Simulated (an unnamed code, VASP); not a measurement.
## Cross-check of Li2Se between VASP and the unnamed code

Aim: how closely do two programs agree when they are given the same cell, functional and k mesh? The cell comes out of the VASP series on this material, whose earlier steps may have relaxed, scaled or displaced it; both programs get it as it stands.

Main program and level: unnamed code; plane waves, with VASP 6.6.1 beside it; relaxation of cell and atoms at r2SCAN with rVV10.

## Step 1: The structure

The structure is cubic, space group Fm-3m (No. 225). The conventional cell has a = 5.948 Å, b = 5.948 Å, c = 5.948 Å, α = 90.00°, β = 90.00°, γ = 90.00°. Nearest to Se lie 8 Li at 2.58 Å. Nearest to Li lie 4 Se at 2.58 Å. Farther neighbours and most contacts between anions are not listed.

Coordinates:

```cif
data_structure
_symmetry_space_group_name_H-M 'P 1'
_symmetry_Int_Tables_number 1
_cell_length_a 4.2059
_cell_length_b 4.2059
_cell_length_c 4.2059
_cell_angle_alpha 60.000
_cell_angle_beta 60.000
_cell_angle_gamma 60.000
_cell_volume 52.61
loop_
_atom_site_label
_atom_site_type_symbol
_atom_site_fract_x
_atom_site_fract_y
_atom_site_fract_z
_atom_site_occupancy
Se1 Se 0.00000 0.00000 0.00000 1
Li2 Li 0.75000 0.75000 0.75000 1
Li3 Li 0.25000 0.25000 0.25000 1
```

## Step 2: unnamed code: relaxation of cell and atoms, r2SCAN with rVV10

The unnamed code runs on its default PAW (the set named soft_2) files.

The relaxed volume is the usual yardstick between codes: its relative difference is about their pressure difference at one cell divided by the bulk modulus.

input.yaml

```yaml
crystal:
  lattice:
    - [0.0, 2.9740201932, 2.9740201932]
    - [2.9740201932, 0.0, 2.9740201932]
    - [2.9740201932, 2.9740201932, 0.0]
  atoms:
    - { symbol: Se, position: [0.0, 0.0, 0.0] }
    - { symbol: Li, position: [0.75, 0.75, 0.75] }
    - { symbol: Li, position: [0.25, 0.25, 0.25] }
hamiltonian:
  xc: r2scan
  pseudopotentials: { kind: paw }
  dispersion: rvv10
kpoints:
  mp_grid: { grid: [6, 6, 6] }
scf:
  occupations: { method: gaussian, width: 0.03 }
relax:
  f_tol: 0.01
  max_steps: 60
  cell: { stress_tol: 0.05 }
output:
  forces: true
  stress: true
```

Run with:

```console
> dft run input.yaml --threads 4 --pin off --max-ram 9216MiB --backend cpu --events-out ev --progress --plain --runs-dir out
```

Numbers of over 12 decimals in the logs are rounded to 6 here.

The program printed:

```text
Engine: dft, aarch64-unknown-linux-gnu
Pseudopotentials: kind: paw
Pseudopotential: Se, paw, valence charge 16, recommended cutoff 500 eV (meta_gga), Se.paw
Pseudopotential: Li, paw, valence charge 3, recommended cutoff 500 eV (meta_gga), Li.paw
Functional definition: r2SCAN+rVV10
  parameter k0 = 0.174
  parameter k1 = 0.065
  parameter a1 = 4.9479
  exchange = r2scan_x(k0 = k0, k1 = k1, a1 = a1)
  correlation = r2scan_c + rvv10(11.95, 0.0093)
Crystal: 3 atoms, lattice volume = 52.609 Å³
Basis set: ecut = 500 eV, 1363 PW (Γ), exchange–correlation on 144×144×144 points (64 copies of the dense FFT grid, shifted against one another)
Bands: 15, of which v1, the nominal top of the filled ones, is band 11 counted from 1 (10 counted from 0)
Symmetry: 48 space group operations
Space group: Fm-3m (ITA 225), of the structure as read, at distance tolerance 3.7e-5 Å
k-points: 16 of 216
Non-local potential: Se, projectors of the file, l = 0: 2, l = 1: 2, l = 2: 3, l = 3: 1
Non-local potential: Li, projectors of the file, l = 0: 3, l = 1: 2, l = 2: 1
PAW form: soft (Blöchl's): semilocal exchange-correlation on the pseudo side does not see the compensation charge
rVV10 density: all electrons in the spheres
PAW frozen core: Se, regenerated for the run's functional (the file was generated under x = pbe(κ = 0.804, μ = 0.219515), c = pbe(β = 0.066725))
PAW one-centre angular grid: Se, 590 points (default); XC on 160 Gauss nodes
PAW one-centre angular grid: Li, 302 points (default); XC on 327 of its mesh's 2665 points in the sphere
Initial density: superposition of atomic densities (neutral atoms: chi_scale 0, normalization atom), corrected by the library's trained network
Initial wavefunctions: pseudopotential atomic-orbital guess
Functional: x = r2scan, c = r2scan + rvv10(b = 11.95, C = 0.0093); τ floored in thin density (d = 2e-4 eV/Å³)
SCF iter   1: F=—  HF=-5891.103057 eV  |F-HF|=—  |Δ(HF+E_count)|=         —  Δρ=3.16e-3  dr2=6.70e-3  dr2_τ=7.43e-3  ethr=1.77e-3  ⟨swp⟩=5.9  Hψ=1151  notcnv=0
preconditioner: auto → none  [insulator: Δε(μ)=3.418 eV  Ē_g=11.347 eV  σ=0.030 eV  W_gap=1.00  n_scr=14 (ndim 8)  ℏωp=14.5 eV  f_vac=0.045  D(μ)=0.00/eV (n_scr^D=0)  ε∞_Penn≈2.6]
SCF iter   2: F=—  HF=-5891.164056 eV  |F-HF|=—  |Δ(HF+E_count)|=   6.10e-2  Δρ=1.48e-3  dr2=6.91e-4  dr2_τ=9.24e-5  ethr=3.05e-5  ⟨swp⟩=2.8  Hψ=639  notcnv=0
SCF iter   3: F=—  HF=-5891.164747 eV  |F-HF|=—  |Δ(HF+E_count)|=   6.91e-4  Δρ=6.24e-4  dr2=1.44e-4  dr2_τ=8.77e-6  ethr=3.14e-6  ⟨swp⟩=3.0  Hψ=480  notcnv=0
SCF iter   4: F=—  HF=-5891.164864 eV  |F-HF|=—  |Δ(HF+E_count)|=   1.17e-4  Δρ=5.49e-5  dr2=1.88e-6  dr2_τ=7.68e-8  ethr=6.54e-7  ⟨swp⟩=2.0  Hψ=295  notcnv=0
SCF iter   5: F=—  HF=-5891.164865 eV  |F-HF|=—  |Δ(HF+E_count)|=   1.04e-6  Δρ=1.03e-5  dr2=6.41e-8  dr2_τ=3.88e-9  ethr=8.53e-9  ⟨swp⟩=2.3  Hψ=335  notcnv=0
SCF iter   6: F=-5891.164866 eV  HF=-5891.164866 eV  |F-HF|=5.49e-9  |Δ(HF+E_count)|=   3.67e-8  Δρ=3.46e-6  dr2=3.44e-9  dr2_τ=2.27e-10  ethr=2.91e-10  ⟨swp⟩=2.0  Hψ=859  notcnv=0
SCF 1 converged in 6 iterations: F = -5891.164866 eV  dr2 = 3.44e-9
  greatest PAW one-centre occupation: 1.000 electrons in one spin orbital (limit 2), on the Se atom at site 0 (counted from 0), in its partial waves of l = 2
relax step   1: F+E_penalty+E_count = -5891.16486552 eV  Δ(F+E_penalty+E_count) = +0.000e0 eV  max|allowed force component| = 1.388e-17 eV/Å  Δτ_max = 0.0000 Å  P = +0.263 GPa  Ω = 52.609 Å³  (6 SCF iters, dr2 threshold 1.00e-7 eV, accepted)
[...]
relax step   2: F+E_penalty+E_count = -5891.16516133 eV  Δ(F+E_penalty+E_count) = -2.958e-4 eV  max|allowed force component| = 6.014e-17 eV/Å  Δτ_max = 0.0000 Å  P = +0.029 GPa  Ω = 52.945 Å³  energy of the carried Pulay correction = -9.583e-6 eV  (4 SCF iters, dr2 threshold 1.74e-7 eV, accepted)
[...]
relax step   3: F+E_penalty+E_count = -5891.16517147 eV  Δ(F+E_penalty+E_count) = -1.013e-5 eV  max|allowed force component| = 4.009e-17 eV/Å  Δτ_max = 0.0000 Å  P = +0.029 GPa  Ω = 52.945 Å³  stress off target by 2.93e-2 GPa  SCF on the basis re-selected at this cell (its energy is not comparable with the rows above)  (5 SCF iters)
basis re-selected at this cell: Δ(F+E_penalty+E_count) = -1.013e-5 eV, ΔP = -0.000 GPa vs the last step (what re-selecting the basis moved, of the pressure what is left beyond the Pulay correction that the steps carried, after the strain that the cell walked since its last selection, with what the two solves' SCF thresholds leave and, on support functions, any second-order correction that the steps lacked; it is no m [...]
SCF converged after 5 iterations
Free energy (F): -5891.165171 eV
Harris-Foulkes:  -5891.165171 eV  (|F-HF|=9.09e-13)
Internal energy: -5891.165171 eV  (E = F + TS)
E sigma→0 (E₀):  -5891.165171 eV
Fermi energy:    4.991440 eV
--- Per-component energies (eV) ---
  E_band       = -605.566276
  E_kinetic    = 165.003745
  E_local      = -3000.357404  (includes V_loc(G=0)·N_el)
  E_nonlocal   = -662.632018
  E_hartree    = 1423.469971
  E_xc         = -119.499934
  E_vxc        = -137.374252  (∫ρ·V_xc dr)
  E_paw        = -1968.296989  (= ΣΔE_a)
  E_vpaw       = 175.798374  (= ΣTr[D̂ρ^β])
  E_aug_tail   = -0.000398  (compensation charges beyond the density's cutoff)
  E_vtau       = 7.055741  (kinetic-family band-sum trace: ∫τ·v_τ [+ j·A + Jᵃ·Aᵃ] dr)
  E_ewald      = -1727.087373
  E_core_change = -1.764770  (= ΣΔE_core)
  E_smearing   = -0.000000  (= −TS)
  E_closure    = 0.000000  (closes the sum)
  Σ components = -5891.165171   (vs F -5891.165171, Δ=0.00e0)
--- Forces (eV/Å), atoms counted from 1 ---
  atom   1  Se    -0.00000000    -0.00000000     0.00000000
  atom   2  Li     0.00000000     0.00000000    -0.00000000
  atom   3  Li    -0.00000000    -0.00000000     0.00000000
  max |Σ_I F_I| component: 1.85e-17 eV/Å
--- Stress (GPa, compression-positive) ---
        0.029327      -0.000000      -0.000000
       -0.000000       0.029327      -0.000000
       -0.000000      -0.000000       0.029327
  P = ⅓ Tr σ = 0.0293 GPa (0.293 kbar)
--- Relaxed structure (2 steps of the walk, 2 accepted, 1 SCFs on fresh bases) ---
  F+E_penalty+E_count = -5891.16517147 eV   max|allowed force component| = 4.009e-17 eV/Å   (the final SCF, on the basis selected at the relaxed cell)
  cell:  # Å, volume = 52.9449 Å³
    - [0, 2.980332, 2.980332]
    - [2.980332, 0, 2.980332]
    - [2.980332, 2.980332, 0]
  atoms:
    - { symbol: Se, position: [0, 0, 0] }
    - { symbol: Li, position: [0.75, 0.75, 0.75] }
    - { symbol: Li, position: [0.25, 0.25, 0.25] }
```

Wall time 4.7 s (4 threads of Arm Neoverse V1, shared host); peak memory 0.54 GiB; 16 s of CPU time.

(Part 1 of 2 ends here.)

[Lines on the potential files, build, host, timing and source positions are cut from VASP's logs without a mark.]

[Logs are printed without paths, hosts, clocks, repeated set-up lines and the standing remarks that a program may print on its own settings, such as how far it seeks lower states.]

[Hosts, paths, dates, database ids (printed as entryN), source tags and the programs' standing remarks are cut or masked in the printed files.]
